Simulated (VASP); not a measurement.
## Lattice of ZnWO4 across functionals and dispersion corrections

Which functional gives the lattice of ZnWO4 as experiment finds it, and is a dearer one worth its cost? The levels: LDA, PBEsol, r2SCAN, r2SCAN + rVV10, r2SCAN + D4 and optB86b-vdW. The start is a cell from a database of measured crystal structures.

Program: VASP 6.6.1. Level of theory: LDA; plane waves and PAW (Zn, W, O), in the first sound run; inputs show where later runs differ. Results are calculated unless marked as measured.

Report form: the programs' logs are mostly left out.

**1. Set-up**

Before any relaxation, the start is as follows. The structure is monoclinic, space group P2/c (No. 13). The conventional cell has a = 4.699 Å, b = 5.729 Å, c = 4.937 Å, α = 90.00°, β = 90.61°, γ = 90.00°. Nearest to Zn lie 6 O at 2.03 to 2.23 Å. Nearest to W lie 6 O at 1.80 to 2.14 Å. Nearest to O lie 2 W at 1.92 to 2.14 Å and 1 Zn at 2.03 Å. O has 1 W at 1.80 Å and 2 Zn at 2.09 to 2.23 Å nearest. Farther neighbours and most contacts between anions are not listed.

**2. Relaxation with LDA**

The start need not lie at this functional's minimum. ISIF = 3 frees volume, shape and positions, and EDIFFG sets the threshold on forces and stress at which the search stops. LDA, the lowest rung, knows the local density alone.

INCAR reads:

```
SYSTEM = ZnWO4
PREC = Accurate
ENCUT = 560
EDIFF = 1E-06
NELM = 100
ISMEAR = -1
SIGMA = 0.05
LREAL = .FALSE.
ALGO = Normal
GGA = CA
NBANDS = 54
LASPH = .TRUE.
LORBIT = 11
LWAVE = .FALSE.
LCHARG = .FALSE.
KPAR = 8
IBRION = 2
NSW = 60
ISIF = 3
EDIFFG = -0.01
```

POSCAR reads:

```
ZnWO4
1.0
    4.6986000000      0.0000000000      0.0000000000
    0.0000000000      5.7293000000      0.0000000000
   -0.0529884090      0.0000000000      4.9364156144
Zn W O
2 2 8
Direct
    0.5000000000      0.6840000000      0.2500000000
    0.5000000000      0.3160000000      0.7500000000
    0.0000000000      0.1825800000      0.2500000000
    0.0000000000      0.8174200000      0.7500000000
    0.2169000000      0.1051000000      0.9363000000
    0.7831000000      0.1051000000      0.5637000000
    0.7831000000      0.8949000000      0.0637000000
    0.2169000000      0.8949000000      0.4363000000
    0.2565000000      0.3777000000      0.3996000000
    0.7435000000      0.3777000000      0.1004000000
    0.7435000000      0.6223000000      0.6004000000
    0.2565000000      0.6223000000      0.8996000000
```

KPOINTS reads:

```
Automatic mesh
0
Gamma
4 4 4
0 0 0
```

Potentials, in the order of the species: Zn, W and O (PBE family, release 64).

Command:

```sh
mpirun -np 8 vasp_std
```

The job ended after 6.7 min (8 MPI ranks of Intel Xeon Platinum 8488C (Sapphire Rapids), shared host; peak memory 3.2 GiB).

The gap is read on the k-mesh alone, so it is an upper bound where the band edges lie off the mesh. The PAW data sets were made with PBE, though LDA sets exist; this is a small mismatch. The data set W keeps the semicore shell frozen, which is cheaper and a little less accurate. The run keeps the 4 symmetry operations of its start, so it cannot find a distortion of lower symmetry.

Step by step (22 of 29):

```
step  energy less that of the first step (eV)  largest force (eV/Å)  pressure (GPa)  volume (Å³)
   1                                   0.0000                0.3001           -6.16       132.89
   2                                   0.0099                1.0547            8.99       124.86
   4                                  -0.1166                0.6087           -0.39       127.11
   5                                  -0.1260                0.4119           -0.01       127.69
   6                                  -0.1180                0.7485            0.32       127.36
   8                                  -0.1345                0.1101           -0.03       127.57
   9                                  -0.1359                0.0679           -0.12       127.57
  10                                  -0.1370                0.0700            0.28       127.43
  12                                  -0.1379                0.0429            0.14       127.44
  13                                  -0.1382                0.0361           -0.07       127.50
  14                                  -0.1382                0.0448           -0.08       127.52
  16                                  -0.1384                0.0181           -0.11       127.53
  17                                  -0.1385                0.0168            0.02       127.49
  18                                  -0.1385                0.0216            0.11       127.46
  20                                  -0.1386                0.0234            0.01       127.49
  21                                  -0.1386                0.0114           -0.06       127.51
  22                                  -0.1386                0.0138           -0.06       127.52
  24                                  -0.1387                0.0194            0.01       127.51
  25                                  -0.1387                0.0193            0.03       127.50
  26                                  -0.1387                0.0203            0.07       127.49
  28                                  -0.1387                0.0168           -0.03       127.51
  29                                  -0.1387                0.0045            0.00       127.50
```

```
     cell as run  before  after  change
           a (Å)   4.699  4.616  -1.8 %
           b (Å)   5.729  5.652  -1.3 %
           c (Å)   4.937  4.887  -1.0 %
           β (°)   90.61  90.35  -0.3 %
volume (Å³/atom)   11.07  10.63  -4.1 %
```

The atoms that moved most (Å, as changes of fractional coordinates times the final cell):

```
atom      dx      dy      dz  length
 Zn1   0.000  -0.051   0.000   0.051
 Zn2   0.000   0.051   0.000   0.051
 O11  -0.015  -0.007  -0.020   0.026
 O12   0.015  -0.007   0.020   0.026
 O10  -0.015   0.007  -0.020   0.026
  O9   0.015   0.007   0.020   0.026
  O8   0.011  -0.004  -0.023   0.025
  O7  -0.011  -0.004   0.023   0.025
```

The relaxed structure:

```xyz
12
Lattice="4.6159 0.0000 0.0104 0.0000 5.6521 0.0000 -0.0411 0.0000 4.8870" Properties=species:S:1:pos:R:3 pbc="T T T"
Zn    2.2977    3.8150    1.2269
Zn    2.2771    1.8371    3.6704
W    -0.0103    1.0242    1.2218
W    -0.0308    4.6278    3.6653
O     0.9733    0.5980    4.5554
O     3.5810    0.5980    2.7855
O     3.6016    5.0541    0.3420
O     0.9938    5.0541    2.1119
O     1.1823    2.1420    1.9755
O     3.4131    2.1420    0.4784
O     3.3926    3.5101    2.9219
O     1.1617    3.5101    4.4190
```

A gap read on the k-mesh alone can miss the band edges.

This step gave:

| Property | Result |
| --- | --- |
| electrons | 84 |
| bands | 54 |
| irreducible k-points | 30 |
| symmetry operations | 4 |
| free energy (TOTEN) | -101.5832 eV |
| Fermi energy | 3.179 eV |
| pressure | 0.003420 GPa |
| metallic | no |
| valence top at k | 0, 0.25, 0.25 |
| conduction bottom at k | 0, 0.5, 0 |
| least direct gap at k | 0, 0.5, 0 |
| SCF cycles over all ionic steps | 181 |
| gap on the k-mesh | 2.687 eV |
| least direct gap on the k-mesh | 2.710 eV |

It ends with a largest force of 0.004 eV/Å and a pressure of 0.00 GPa. The volume lies -4.1 % from that of the database's start, which holds the thermal and zero-point expansion of its experiment. LDA is known to overbind. The conventional cell has a = 4.616, b = 5.652 and c = 4.887 Å.

**3. Relaxation with PBEsol**

This step: PBEsol; plane waves and PAW (Zn, W, O) (VASP 6.6.1).

PBEsol restores the gradient expansion of exchange and is tuned for the cells of solids.

Edit INCAR of step 2 so:

```diff
@@ -9,3 +9,3 @@
 ALGO = Normal
-GGA = CA
+GGA = PS
 NBANDS = 54
```

POSCAR is that of step 2.

KPOINTS is that of step 2.

Command:

```sh
mpirun -np 8 vasp_std
```

It took 7 min on 8 MPI ranks; peak memory 3.5 GiB; 56 min of CPU time.

The PAW data sets were made with PBE, which is usual practice but a small mismatch for other functionals.

The steps of the relaxation (22 of 28):

```
step  energy less that of the first step (eV)  largest force (eV/Å)  pressure (GPa)  volume (Å³)
   1                                   0.0000                0.2948           -1.15       132.89
   2                                  -0.0068                0.7101           -0.14       131.37
   4                                  -0.0183                0.1218            1.01       130.72
   5                                  -0.0198                0.1229            0.51       131.10
   6                                  -0.0213                0.0891           -0.26       131.34
   7                                  -0.0213                0.0903           -0.24       131.33
   9                                  -0.0237                0.0805            0.02       131.28
  10                                  -0.0237                0.0871            0.05       131.28
  11                                  -0.0242                0.0521           -0.03       131.32
  13                                  -0.0246                0.0464           -0.04       131.34
  14                                  -0.0249                0.0169            0.01       131.34
  15                                  -0.0249                0.0170            0.03       131.34
  16                                  -0.0249                0.0185            0.04       131.34
  18                                  -0.0249                0.0178           -0.10       131.39
  19                                  -0.0250                0.0168           -0.05       131.38
  20                                  -0.0250                0.0124            0.02       131.35
  22                                  -0.0250                0.0167            0.09       131.32
  23                                  -0.0250                0.0141            0.01       131.33
  24                                  -0.0250                0.0106            0.03       131.34
  25                                  -0.0250                0.0250            0.00       131.34
  27                                  -0.0250                0.0159            0.01       131.34
  28                                  -0.0251                0.0043            0.00       131.35
```

```
     cell as run  before  after  change
           a (Å)   4.699  4.669  -0.6 %
           b (Å)   5.729  5.716  -0.2 %
           c (Å)   4.937  4.922  -0.3 %
           β (°)   90.61  90.59  -0.0 %
volume (Å³/atom)   11.07  10.95  -1.2 %
```

The atoms that moved most (Å, as changes of fractional coordinates times the final cell):

```
atom      dx      dy      dz  length
 Zn1   0.000  -0.041   0.000   0.041
 Zn2   0.000   0.041   0.000   0.041
 O11  -0.007   0.006  -0.014   0.017
 O12   0.007   0.006   0.014   0.017
 O10  -0.007  -0.006  -0.014   0.017
  O9   0.007  -0.006   0.014   0.017
  O8   0.002  -0.002  -0.014   0.014
  O6  -0.002   0.002   0.014   0.014
```

Final coordinates:

```
Zn W O
1.0
     4.66908    0.00000    0.00078
     0.00000    5.71590    0.00000
    -0.05183    0.00000    4.92158
Zn W O
2 2 8
Direct
  0.50000 0.67675 0.25000
  0.50000 0.32325 0.75000
  0.00000 0.18017 0.25000
  0.00000 0.81983 0.75000
  0.21730 0.10548 0.93349
  0.78270 0.10548 0.56651
  0.78270 0.89452 0.06651
  0.21730 0.89452 0.43349
  0.25812 0.37662 0.40254
  0.74188 0.37662 0.09746
  0.74188 0.62338 0.59746
  0.25812 0.62338 0.90254
```

This step gave:

- free energy (TOTEN): -95.7562 eV
- Fermi energy: 3.090 eV
- pressure: -0.004432 GPa
- SCF cycles over all ionic steps: 155
- gap on the k-mesh: 2.722 eV
- least direct gap on the k-mesh: 2.735 eV

It ends at 10.95 Å³/atom, -1.2 % from the start, with 0.00 GPa left. The conventional cell has a = 4.669, b = 5.716 and c = 4.922 Å.

**4. Relaxation with r2SCAN**

This step: r2SCAN; plane waves and PAW (Zn, W, O) (VASP 6.6.1).

r2SCAN adds the kinetic-energy density, costs more than a GGA and is run with LASPH.

Edit INCAR of step 3 so:

```diff
@@ -9,5 +9,5 @@
 ALGO = Normal
-GGA = PS
+METAGGA = R2SCAN
+LASPH = .TRUE.
 NBANDS = 54
-LASPH = .TRUE.
 LORBIT = 11
```

POSCAR is that of step 3.

KPOINTS is that of step 3.

Command:

```sh
mpirun -np 8 vasp_std
```

Elapsed: 21 min, on 8 MPI ranks; peak memory 3.6 GiB.

Relaxation path (22 of 29):

```
step  energy less that of the first step (eV)  largest force (eV/Å)  pressure (GPa)  volume (Å³)
   1                                   0.0000                0.2334           -2.03       132.89
   2                                   0.0426                1.0217            4.75       130.21
   4                                  -0.0101                0.1872            0.49       131.44
   5                                  -0.0103                0.1360            0.39       131.57
   6                                  -0.0127                0.0812            0.19       131.43
   8                                  -0.0128                0.0764            0.16       131.40
   9                                  -0.0134                0.0793            0.17       131.50
  10                                  -0.0135                0.1406            0.16       131.56
  12                                  -0.0142                0.0677           -0.13       131.80
  13                                  -0.0134                0.0658           -0.59       132.16
  14                                  -0.0142                0.0413           -0.30       131.90
  16                                  -0.0149                0.0575            0.02       131.72
  17                                  -0.0150                0.0661            0.11       131.66
  18                                  -0.0153                0.0481            0.14       131.64
  20                                  -0.0156                0.0248            0.10       131.59
  21                                  -0.0156                0.0122            0.01       131.61
  22                                  -0.0156                0.0166           -0.05       131.63
  24                                  -0.0158                0.0187           -0.01       131.62
  25                                  -0.0157                0.0226           -0.02       131.61
  26                                  -0.0158                0.0189           -0.01       131.62
  28                                  -0.0158                0.0122            0.01       131.61
  29                                  -0.0158                0.0086            0.03       131.62
```

```
     cell as run  before  after  change
           a (Å)   4.699  4.673  -0.6 %
           b (Å)   5.729  5.724  -0.1 %
           c (Å)   4.937  4.921  -0.3 %
           β (°)   90.61  90.55  -0.1 %
volume (Å³/atom)   11.07  10.97  -1.0 %
```

The atoms that moved most (Å, as changes of fractional coordinates times the final cell):

```
atom      dx      dy      dz  length
 Zn1   0.000  -0.032   0.000   0.032
 Zn2   0.000   0.032   0.000   0.032
 O12  -0.001   0.007   0.014   0.015
 O11   0.001   0.007  -0.014   0.015
  O9  -0.001  -0.007   0.014   0.015
 O10   0.001  -0.007  -0.014   0.015
  O5   0.001   0.004  -0.004   0.006
  O6  -0.001   0.004   0.004   0.006
```

Final coordinates:

```cif
data_structure
_symmetry_space_group_name_H-M 'P 1'
_symmetry_Int_Tables_number 1
_cell_length_a 4.6727
_cell_length_b 5.7237
_cell_length_c 4.9215
_cell_angle_alpha 90.000
_cell_angle_beta 90.553
_cell_angle_gamma 90.000
_cell_volume 131.62
loop_
_atom_site_label
_atom_site_type_symbol
_atom_site_fract_x
_atom_site_fract_y
_atom_site_fract_z
_atom_site_occupancy
Zn1 Zn 0.50000 0.67844 0.25000 1
Zn2 Zn 0.50000 0.32156 0.75000 1
W3 W 0.00000 0.18212 0.25000 1
W4 W 0.00000 0.81788 0.75000 1
O5 O 0.21713 0.10581 0.93549 1
O6 O 0.78287 0.10581 0.56451 1
O7 O 0.78287 0.89419 0.06451 1
O8 O 0.21713 0.89419 0.43549 1
O9 O 0.25637 0.37643 0.40237 1
O10 O 0.74363 0.37643 0.09763 1
O11 O 0.74363 0.62357 0.59763 1
O12 O 0.25637 0.62357 0.90237 1
```

It ends at 10.97 Å³/atom, -1.0 % from the start, with 0.03 GPa left. The conventional cell has a = 4.673, b = 5.724 and c = 4.921 Å.

**5. Relaxation with r2SCAN + rVV10**

This step: r2SCAN with rVV10; plane waves and PAW (Zn, W, O) (VASP 6.6.1).

LUSE_VDW switches on a nonlocal correlation term for dispersion.

Edit INCAR of step 4 so:

```diff
@@ -10,2 +10,6 @@
 METAGGA = R2SCAN
+LUSE_VDW = .TRUE.
+IVDW_NL = 2
+BPARAM = 11.95
+CPARAM = 0.0093
 LASPH = .TRUE.
```

POSCAR is that of step 4.

KPOINTS is that of step 4.

Command:

```sh
mpirun -np 8 vasp_std
```

The job ended after 40 min (8 MPI ranks; peak memory 5.5 GiB).

The run was stopped at its time limit, by a STOPCAR file.

By then 22 ionic steps had been finished.

More ranks or a longer limit would be the way on, or going on from the last geometry.

**6. Relaxation with r2SCAN + D4**

This step: r2SCAN with D4; plane waves and PAW (Zn, W, O) (VASP 6.6.1).

A dispersion term adds the long-range attraction that semilocal functionals lack. D4 lets the coefficients depend on atomic charges too.

Edit INCAR of step 5 so:

```diff
@@ -10,6 +10,7 @@
 METAGGA = R2SCAN
-LUSE_VDW = .TRUE.
-IVDW_NL = 2
-BPARAM = 11.95
-CPARAM = 0.0093
+IVDW = 13
+VDW_S6 = 1
+VDW_S8 = 0.6018749
+VDW_A1 = 0.51559235
+VDW_A2 = 5.77342911
 LASPH = .TRUE.
```

POSCAR is that of step 5.

KPOINTS is that of step 5.

Command:

```sh
mpirun -np 8 vasp_std
```

Elapsed: 18 min, on 8 MPI ranks; peak memory 3.6 GiB.

It ends at 10.88 Å³/atom, -1.7 % from the start, with 0.04 GPa left. The conventional cell has a = 4.661, b = 5.705 and c = 4.912 Å. Against plain r2SCAN, the dispersion term moves a by -0.3 %, b by -0.3 % and c by -0.2 %.

**7. Relaxation with optB86b-vdW**

This step: optB86b-vdW; plane waves and PAW (Zn, W, O) (VASP 6.6.1).

optB86b-vdW pairs nonlocal correlation with a less repulsive exchange of B86b form.

Edit INCAR of step 6 so:

```diff
@@ -9,8 +9,7 @@
 ALGO = Normal
-METAGGA = R2SCAN
-IVDW = 13
-VDW_S6 = 1
-VDW_S8 = 0.6018749
-VDW_A1 = 0.51559235
-VDW_A2 = 5.77342911
+GGA = MK
+AGGAC = 0
+LUSE_VDW = .TRUE.
+PARAM1 = 0.1234
+PARAM2 = 1
 LASPH = .TRUE.
```

POSCAR is that of step 6.

KPOINTS is that of step 6.

Command:

```sh
mpirun -np 8 vasp_std
```

Wall time 17 min (8 MPI ranks); peak memory 6.3 GiB; 2.3 h of CPU time.

It ends at 11.12 Å³/atom, +0.4 % from the start, with -0.01 GPa left. The conventional cell has a = 4.694, b = 5.749 and c = 4.946 Å.

**8. The cells as a table**

This step: relaxed cells at several levels; plane waves and PAW (VASP 6.6.1).

No new run; the numbers come from the runs before.

Lengths are those of the conventional cell; cost is the wall time of each run, as given at its step, times its ranks, without the set-up around it. Results by level, by row:

```
      level  volume (Å³/atom)  change from the start (%)  a (Å)  b (Å)  c (Å)  cost (core minutes)
        LDA             10.63                       -4.1  4.616  5.652  4.887                 53.9
     PBEsol             10.95                       -1.2  4.669  5.716  4.922                 55.7
     r2SCAN             10.97                         -1  4.673  5.724  4.921                  168
r2SCAN + D4             10.88                       -1.7  4.661  5.705  4.912                  146
optB86b-vdW             11.12                        0.4  4.694  5.749  4.946                  137
```

**9. Results**

| Property | Result |
| --- | --- |
| volume, LDA | 10.63 Å³/atom |
| volume, PBEsol | 10.95 Å³/atom |
| volume, r2SCAN | 10.97 Å³/atom |
| volume, r2SCAN + D4 | 10.88 Å³/atom |
| volume, optB86b-vdW | 11.12 Å³/atom |

For ZnWO4 the levels give volumes between 10.63 Å³/atom (LDA) and 11.12 Å³/atom (optB86b-vdW), a spread of 4.7 %, while the cost of the finished runs spans a factor of 3.1. Against the volume of the start, a cell from experiment, optB86b-vdW comes nearest (+0.4 %) and LDA lies farthest (-4.1 %); thermal expansion is in that cell alone. Within 2 % of it: PBEsol, r2SCAN, r2SCAN + D4 and optB86b-vdW. The costs hold the number of ionic steps as well as the price of the functional. Against the listed lengths the levels give a from -1.8 % to -0.1 %, b from -1.3 % to +0.3 % and c from -1.0 % to +0.2 %. Adding D4 to r2SCAN changes the volume by -0.8 % (a by -0.3 %, b by -0.3 % and c by -0.2 %). Within 0.02 Å all end in space group P2/c; the runs can't lower the symmetry of the start. Spin-orbit coupling is left out. Not obtained: r2SCAN + rVV10, because the run hit its time limit. Each is a single relaxation on the plane waves of the start cell, so larger changes of volume carry a basis-set error that was not tested here. Zero-point and thermal expansion are not included.

[Lines on the potential files, build, host, timing and source positions are cut from VASP's logs without a mark.]

[Logs are printed without paths, hosts, clocks, repeated set-up lines and the standing remarks that a program may print on its own settings, such as how far it seeks lower states.]

[Hosts, paths, dates, database ids (printed as entryN), source tags and the programs' standing remarks are cut or masked in the printed files.]

[A measured line is paired with the nearest computed mode of its activity, which favours agreement.]

[In band tables of VASP the shares of atoms and orbitals are scaled to a sum of 1 inside the atoms' spheres.]
